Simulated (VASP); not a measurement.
# OsRu (P-6m2) in VASP: single point with PBEsol

Aim: the single point of OsRu with PBEsol.

Everything below comes from runs of VASP 6.6.1. Logs are shortened: lines on timing, memory, paths and dates and some standing lists are left out, and cuts for length are marked.

**1. The cell of the first run**

The structure is hexagonal, space group P-6m2 (No. 187). Conventional cell: a = 2.613 Å, b = 2.613 Å, c = 4.121 Å, α = 90.00°, β = 90.00°, γ = 120.00°. Ru (site symmetry -6m2) has 6 Os at 2.55 Å and 6 Ru at 2.61 Å within 3.4 Å. Os (site symmetry -6m2) has 6 Ru at 2.55 Å and 6 Os at 2.61 Å within 3.4 Å.

**2. Single point, PBEsol**

The input, INCAR:

```
SYSTEM = OsRu
ALGO = Normal
EDIFF = 1E-6
ENCUT = 560
GGA = PS
GGA_COMPAT = .False.
ISIF = 2
ISMEAR = 1
LASPH = .True.
LCHARG = .False.
LREAL = .False.
LWAVE = .False.
NBANDS = 23
NELM = 120
PREC = Accurate
SIGMA = 0.1
```

The input, KPOINTS:

```
k-points
0
Gamma
  12 12 7
  0 0 0
```

The input, POSCAR:

```
OsRu
1.0
    2.6132504137      0.0000000000      0.0000000000
   -1.3066252068      2.2631412402      0.0000000000
    0.0000000000      0.0000000000      4.1209277854
Ru Os
1 1
Direct
    0.3333333333      0.6666666667      0.0000000000
    0.6666666667      0.3333333333      0.5000000000
```

Potentials or basis: VASP PAW PBE potentials, release 64 (Ru_sv, Os_sv_GW).

Started as:

```bash
$ cat potpaw_PBE.64/Ru_sv/POTCAR potpaw_PBE.64/Os_sv_GW/POTCAR > POTCAR
$ mpirun -np 1 vasp_std > vasp.out
```

OUTCAR:

```text
SYSTEM = OsRu
   EDIFF = 1E-6
   ENCUT = 560
   GGA = PS
   ISIF = 2
   ISMEAR = 1
   LASPH = .True.
   LREAL = .False.
   NELM = 120
   PREC = Accurate

 ion  position               nearest neighbor table
   1  0.333  0.667  0.000-   2 2.55   2 2.55   2 2.55   2 2.55   2 2.55   2 2.55
   2  0.667  0.333  0.500-   1 2.55   1 2.55   1 2.55   1 2.55   1 2.55   1 2.55

  LATTYP: Found a hexagonal cell.
 ALAT       =     2.6132504137
 C/A-ratio  =     1.5769356675

  Lattice vectors:

 A1 = (   2.6132504137,   0.0000000000,   0.0000000000)
 A2 = (  -1.3066252068,   2.2631412402,   0.0000000000)
 A3 = (   0.0000000000,   0.0000000000,   4.1209277854)

Analysis of symmetry for initial positions (statically):
=====================================================================
 Subroutine PRICEL returns:
 Original cell was already a primitive cell.

 Routine SETGRP: Setting up the symmetry group for a
 hexagonal supercell.

 Subroutine GETGRP returns: Found 12 space group operations
 (whereof 12 operations were pure point group operations)
 out of a pool of 24 trial point group operations.

The static configuration has the point symmetry D_3h.

Analysis of symmetry for dynamics (positions and initial velocities):
=====================================================================
 Subroutine PRICEL returns:
 Original cell was already a primitive cell.

 Routine SETGRP: Setting up the symmetry group for a
 hexagonal supercell.

 Subroutine GETGRP returns: Found 12 space group operations
 (whereof 12 operations were pure point group operations)
 out of a pool of 24 trial point group operations.

The dynamic configuration has the point symmetry D_3h.

 Subroutine INISYM returns: Found 12 space group operations
 (whereof 12 operations are pure point group operations),
 and found     1 'primitive' translations

----------------------------------------------------------------------------------------

                                     Primitive cell

  volume of cell :      24.3718

  direct lattice vectors                    reciprocal lattice vectors
     2.613250414  0.000000000  0.000000000     0.382665203  0.220931858  0.000000000
    -1.306625207  2.263141240  0.000000000     0.000000000  0.441863717  0.000000000
     0.000000000  0.000000000  4.120927785     0.000000000  0.000000000  0.242663801

  length of vectors
     2.613250414  2.613250410  4.120927785     0.441863716  0.441863717  0.242663801

  position of ions in fractional coordinates (direct lattice)
     0.333333333  0.666666667  0.000000000
     0.666666667  0.333333333  0.500000000

  ion indices of the primitive-cell ions
   primitive index   ion index
                 1           1
                 2           2

----------------------------------------------------------------------------------------

 KPOINTS: k-points

Automatic generation of k-mesh.
 Grid dimensions read from file:
 generate k-points for:   12   12    7

 Generating k-lattice:

  Cartesian coordinates                     Fractional coordinates (reciprocal lattice)
     0.031888767  0.018410988  0.000000000     0.083333333  0.000000000  0.000000000
     0.000000000  0.036821976  0.000000000     0.000000000  0.083333333  0.000000000
     0.000000000  0.000000000  0.034666257     0.000000000  0.000000000  0.142857143

  Length of vectors
     0.036821976  0.036821976  0.034666257

  Shift w.r.t. Gamma in fractional coordinates (k-lattice)
     0.000000000  0.000000000  0.000000000

 Subroutine IBZKPT returns following result:
 ===========================================

 Found     76 irreducible k-points:

 Following reciprocal coordinates:
            Coordinates               Weight
  0.000000  0.000000  0.000000      1.000000
  0.083333  0.000000  0.000000      6.000000
  0.166667  0.000000  0.000000      6.000000
  0.250000  0.000000  0.000000      6.000000
  0.333333  0.000000  0.000000      6.000000
  0.416667 -0.000000  0.000000      6.000000
[... 16 lines left out ...]
  0.250000  0.000000  0.142857     12.000000
  0.333333  0.000000  0.142857     12.000000
 [... further k-points ...]
   k-points           NKPTS =     76   k-points in BZ     NKDIM =     76   number of bands    NBANDS=     23
   number of dos      NEDOS =    301   number of ions     NIONS =      2
   total plane-waves  NPLWV =  12800
   dimension x,y,z NGX =    20 NGY =   20 NGZ =   32
   dimension x,y,z NGXF=    40 NGYF=   40 NGZF=   64
   ions per type =               1   1
   NGX,Y,Z   is equivalent  to a cutoff of  12.72, 12.72, 12.91 a.u.
   NGXF,Y,Z  is equivalent  to a cutoff of  25.45, 25.45, 25.82 a.u.
 SYSTEM =  OsRu
   PREC   = accura    normal or accurate (medium, high low for compatibility)
   ISTART =      0    job   : 0-new  1-cont  2-samecut
   ICHARG =      2    charge: 1-file 2-atom 10-const
   ISPIN  =      1    spin polarized calculation?
   LNONCOLLINEAR =      F non collinear calculations
   LSORBIT =      F    spin-orbit coupling
   LASPH  =      T    aspherical Exc in radial PAW
   ENCUT  =  560.0 eV  41.16 Ry    6.42 a.u.   5.04  5.04  7.95*2*pi/ulx,y,z
   NELM   =    120;   NELMIN=  2; NELMDL= -5     # of ELM steps
   EDIFF  = 0.1E-05   stopping-criterion for ELM
   LREAL  =      F    real-space projection
[... 7 lines left out ...]
   TEBEG  =    0.0;   TEEND  =   0.0 temperature during run
   PSTRESS=    0.0 pullay stress
   NELECT =      32.0000    total number of electrons
   NUPDOWN=      -1.0000    fix difference up-down
   EMIN   =  10.00;   EMAX   =-10.00  energy-range for DOS
   EFERMI =   0.00;   METHOD = LEGACY
   ISMEAR =     1;   SIGMA  =   0.10  broadening in eV -4-tet -1-fermi 0-gaus
   EFERMI_NEDOS =   21; number of points for ismear=-14 and -15
   IALGO  =     38    algorithm
   IMIX   =      4    mixing-type and parameters
     AMIX     =   0.40;   BMIX     =  1.00
     AMIX_MAG =   1.60;   BMIX_MAG =  1.00
  volume/ion in A,a.u.               =      12.19        82.23
  Fermi-wavevector in a.u.,A,eV,Ry     =   1.792650  3.387618 43.723619  3.213595
  Thomas-Fermi vector in A             =   2.854971
   LORBIT       =      0    0 simple, 1 ext, 2 COOP (PROOUT), +10 PAW based schemes
   GGA     = PS    functional components
   LHFCALC =     F    Hartree Fock is set to
   AEXX    =    0.0000 exact exchange contribution
   IVDW    =     0    specifies the selected vdW correction
   LEPSILON=     F    determine dielectric tensor
   LRPA    =     F    only Hartree local field effects (RPA)
 non-spin polarized calculation
 Methfessel and Paxton  Order N= 1 SIGMA  =   0.10
  energy-cutoff  :      560.00
  volume of cell :       24.37
 maximum number of plane-waves:       747
   NGX = 11   NGY = 11   NGZ = 15

 number of electron      32.0000001 magnetization

 Free energy of the ion-electron system (eV)
  ---------------------------------------------------
  ext. energy  EPLUGINS =         0.00000000
  ---------------------------------------------------
  free energy    TOTEN  =       -23.16709884 eV

  energy without entropy =      -23.16659862  energy(sigma->0) =      -23.16693210

 E-fermi :  16.9332     XC(G=0): -15.3721

 val. band max:       16.8723193784   @ k =   0.0000   0.0000   0.1429
 cond. band min:      16.9442008601   @ k =   0.3333   0.1667   0.2857
 fundamental gap:      0.0718814818
 Fermi energy:        16.9331901790

 k-point     1 :       0.0000    0.0000    0.0000
  band No.  band energies     occupation
      1     -69.8139      2.00000
      2     -56.4224      2.00000
      3     -29.5456      2.00000
      4     -28.6466      2.00000
      5     -28.6466      2.00000
      6     -26.2973      2.00000
[... 15 lines left out ...]
     22      30.7092      0.00000
     23      33.4585      0.00000

 k-point     2 :       0.0833    0.0000    0.0000
  band No.  band energies     occupation
      1     -69.8068      2.00000
      2     -56.4116      2.00000
      3     -29.5219      2.00000
      4     -28.7299      2.00000
      5     -28.6664      2.00000
      6     -26.3024      2.00000
[... 15 lines left out ...]
     22      31.3753      0.00000
     23      33.8414      0.00000

 k-point     3 :       0.1667    0.0000    0.0000
  band No.  band energies     occupation
      1     -69.7872      2.00000
      2     -56.3817      2.00000
      3     -29.4563      2.00000
      4     -28.9540      2.00000
      5     -28.7202      2.00000
      6     -26.3170      2.00000
[... 15 lines left out ...]
     22      32.9510      0.00000
     23      34.3807      0.00000

 k-point     4 :       0.2500    0.0000    0.0000
  band No.  band energies     occupation
      1     -69.7601      2.00000
      2     -56.3407      2.00000
      3     -29.3643      2.00000
      4     -29.2515      2.00000
      5     -28.7928      2.00000
      6     -26.4103      2.00000
[... 15 lines left out ...]
     22      32.4702      0.00000
     23      33.1238      0.00000

 k-point     5 :       0.3333    0.0000    0.0000
  band No.  band energies     occupation
      1     -69.7332      2.00000
      2     -56.2995      2.00000
      3     -29.5410      2.00000
      4     -29.2697      2.00000
      5     -28.8647      2.00000
      6     -26.6719      2.00000
[... 15 lines left out ...]
     22      29.6066      0.00000
     23      31.8123      0.00000

 k-point     6 :       0.4167   -0.0000    0.0000
  band No.  band energies     occupation
      1     -69.7137      2.00000
      2     -56.2691      2.00000
      3     -29.7482      2.00000
      4     -29.1981      2.00000
      5     -28.9172      2.00000
      6     -26.8594      2.00000
[... 15 lines left out ...]
     22      29.2829      0.00000
     23      30.6943      0.00000

 k-point     7 :       0.5000    0.0000    0.0000
  band No.  band energies     occupation
      1     -69.7061      2.00000
      2     -56.2579      2.00000
      3     -29.8226      2.00000
      4     -29.1714      2.00000
      5     -28.9357      2.00000
      6     -26.9272      2.00000
[... 353 lines left out ...]
     22      30.2145      0.00000
     23      33.8408      0.00000

 k-point    21 :       0.0833    0.0000    0.1429
  band No.  band energies     occupation
      1     -69.8065      2.00000
      2     -56.4122      2.00000
      3     -29.4847      2.00000
      4     -28.7299      2.00000
      5     -28.6651      2.00000
      6     -26.3514      2.00000
[... 15 lines left out ...]
     22      30.8622      0.00000
     23      34.2398      0.00000

 k-point    22 :       0.1667    0.0000    0.1429
  band No.  band energies     occupation
      1     -69.7869      2.00000
      2     -56.3822      2.00000
      3     -29.4284      2.00000
      4     -28.9554      2.00000
      5     -28.7187      2.00000
      6     -26.3589      2.00000
[... 15 lines left out ...]
     22      32.4754      0.00000
     23      34.4203      0.00000

 k-point    23 :       0.2500    0.0000    0.1429
  band No.  band energies     occupation
      1     -69.7602      2.00000
      2     -56.3411      2.00000
      3     -29.3582      2.00000
      4     -29.2470      2.00000
      5     -28.7913      2.00000
      6     -26.4286      2.00000
[... 15 lines left out ...]
     22      32.6601      0.00000
     23      33.4725      0.00000

 k-point    24 :       0.3333    0.0000    0.1429
  band No.  band energies     occupation
      1     -69.7332      2.00000
      2     -56.2996      2.00000
      3     -29.5535      2.00000
      4     -29.2626      2.00000
      5     -28.8625      2.00000
      6     -26.6643      2.00000
[... 15 lines left out ...]
     22      30.7529      0.00000
     23      32.4081      0.00000

 [... further k-points ...]
[... 5 lines left out ...]
  --------------------------------------------------------------------------------------
  -------------------------------------------------------------------------------------
  Total        7.9468960      7.9468960      9.1053759      0.0000000      0.0000000     -0.0000000
  in kB      522.4207564    522.4207543    598.5780282      0.0000000      0.0000000     -0.0000000
  external PRESSURE =     547.8065129 kB  Pullay stress =       0.0000000 kB

 VOLUME and BASIS-vectors are now :
 -----------------------------------------------------------------------------
  energy-cutoff  :      560.00
  volume of cell :       24.37
      direct lattice vectors                 reciprocal lattice vectors
     2.613250414  0.000000000  0.000000000     0.382665203  0.220931858  0.000000000
    -1.306625207  2.263141240  0.000000000     0.000000000  0.441863717  0.000000000
     0.000000000  0.000000000  4.120927785     0.000000000  0.000000000  0.242663801

 POSITION                                       TOTAL-FORCE (eV/Angst)
 -----------------------------------------------------------------------------------
     -0.00000      1.50876      0.00000        -0.000000      0.000000      0.000000
      1.30663      0.75438      2.06046         0.000000      0.000000      0.000000
 -----------------------------------------------------------------------------------
    total drift:                               -0.000000      0.000000      0.000000

  FREE ENERGIE OF THE ION-ELECTRON SYSTEM (eV)
  ---------------------------------------------------
  free  energy   TOTEN  =       -23.1670988440 eV

  energy  without entropy=      -23.1665986164  energy(sigma->0) =      -23.16693210
```

Run time: 38 s. Hardware: 1 thread of Intel Xeon Platinum 8259CL at 2.50GHz (Skylake/Cascade Lake), shared host; peak memory 0.18 GiB.

Results:

- Free energy: -23.1671 eV
- Pressure: 54.8 GPa
- Band gap on the k mesh: zero (bands 16 and 17 overlap by 3.75 eV)

Levels at points of the mesh, in eV from the Fermi level:
```
           k point  band 12  band 13  band 14  band 15  band 16  band 17  band 18  band 19  band 20  band 21
(0.00, 0.00, 0.00)    -3.48    -3.16    -2.53    -2.53    -1.86    -1.86     0.75     1.71     1.71    11.21
(0.50, 0.00, 0.00)    -4.01    -2.73    -2.66    -1.99     1.68     2.83     3.13     4.80     6.99    11.11
```

Caveat: the stress differs along the axes, from 52 to 60 GPa; the PAW data sets were made with another functional, which shifts forces and pressure a little; spin-orbit coupling is left out, which moves the levels of the heavy elements.

The gap in the log of VASP goes by the Fermi energy; the results here count the filled bands.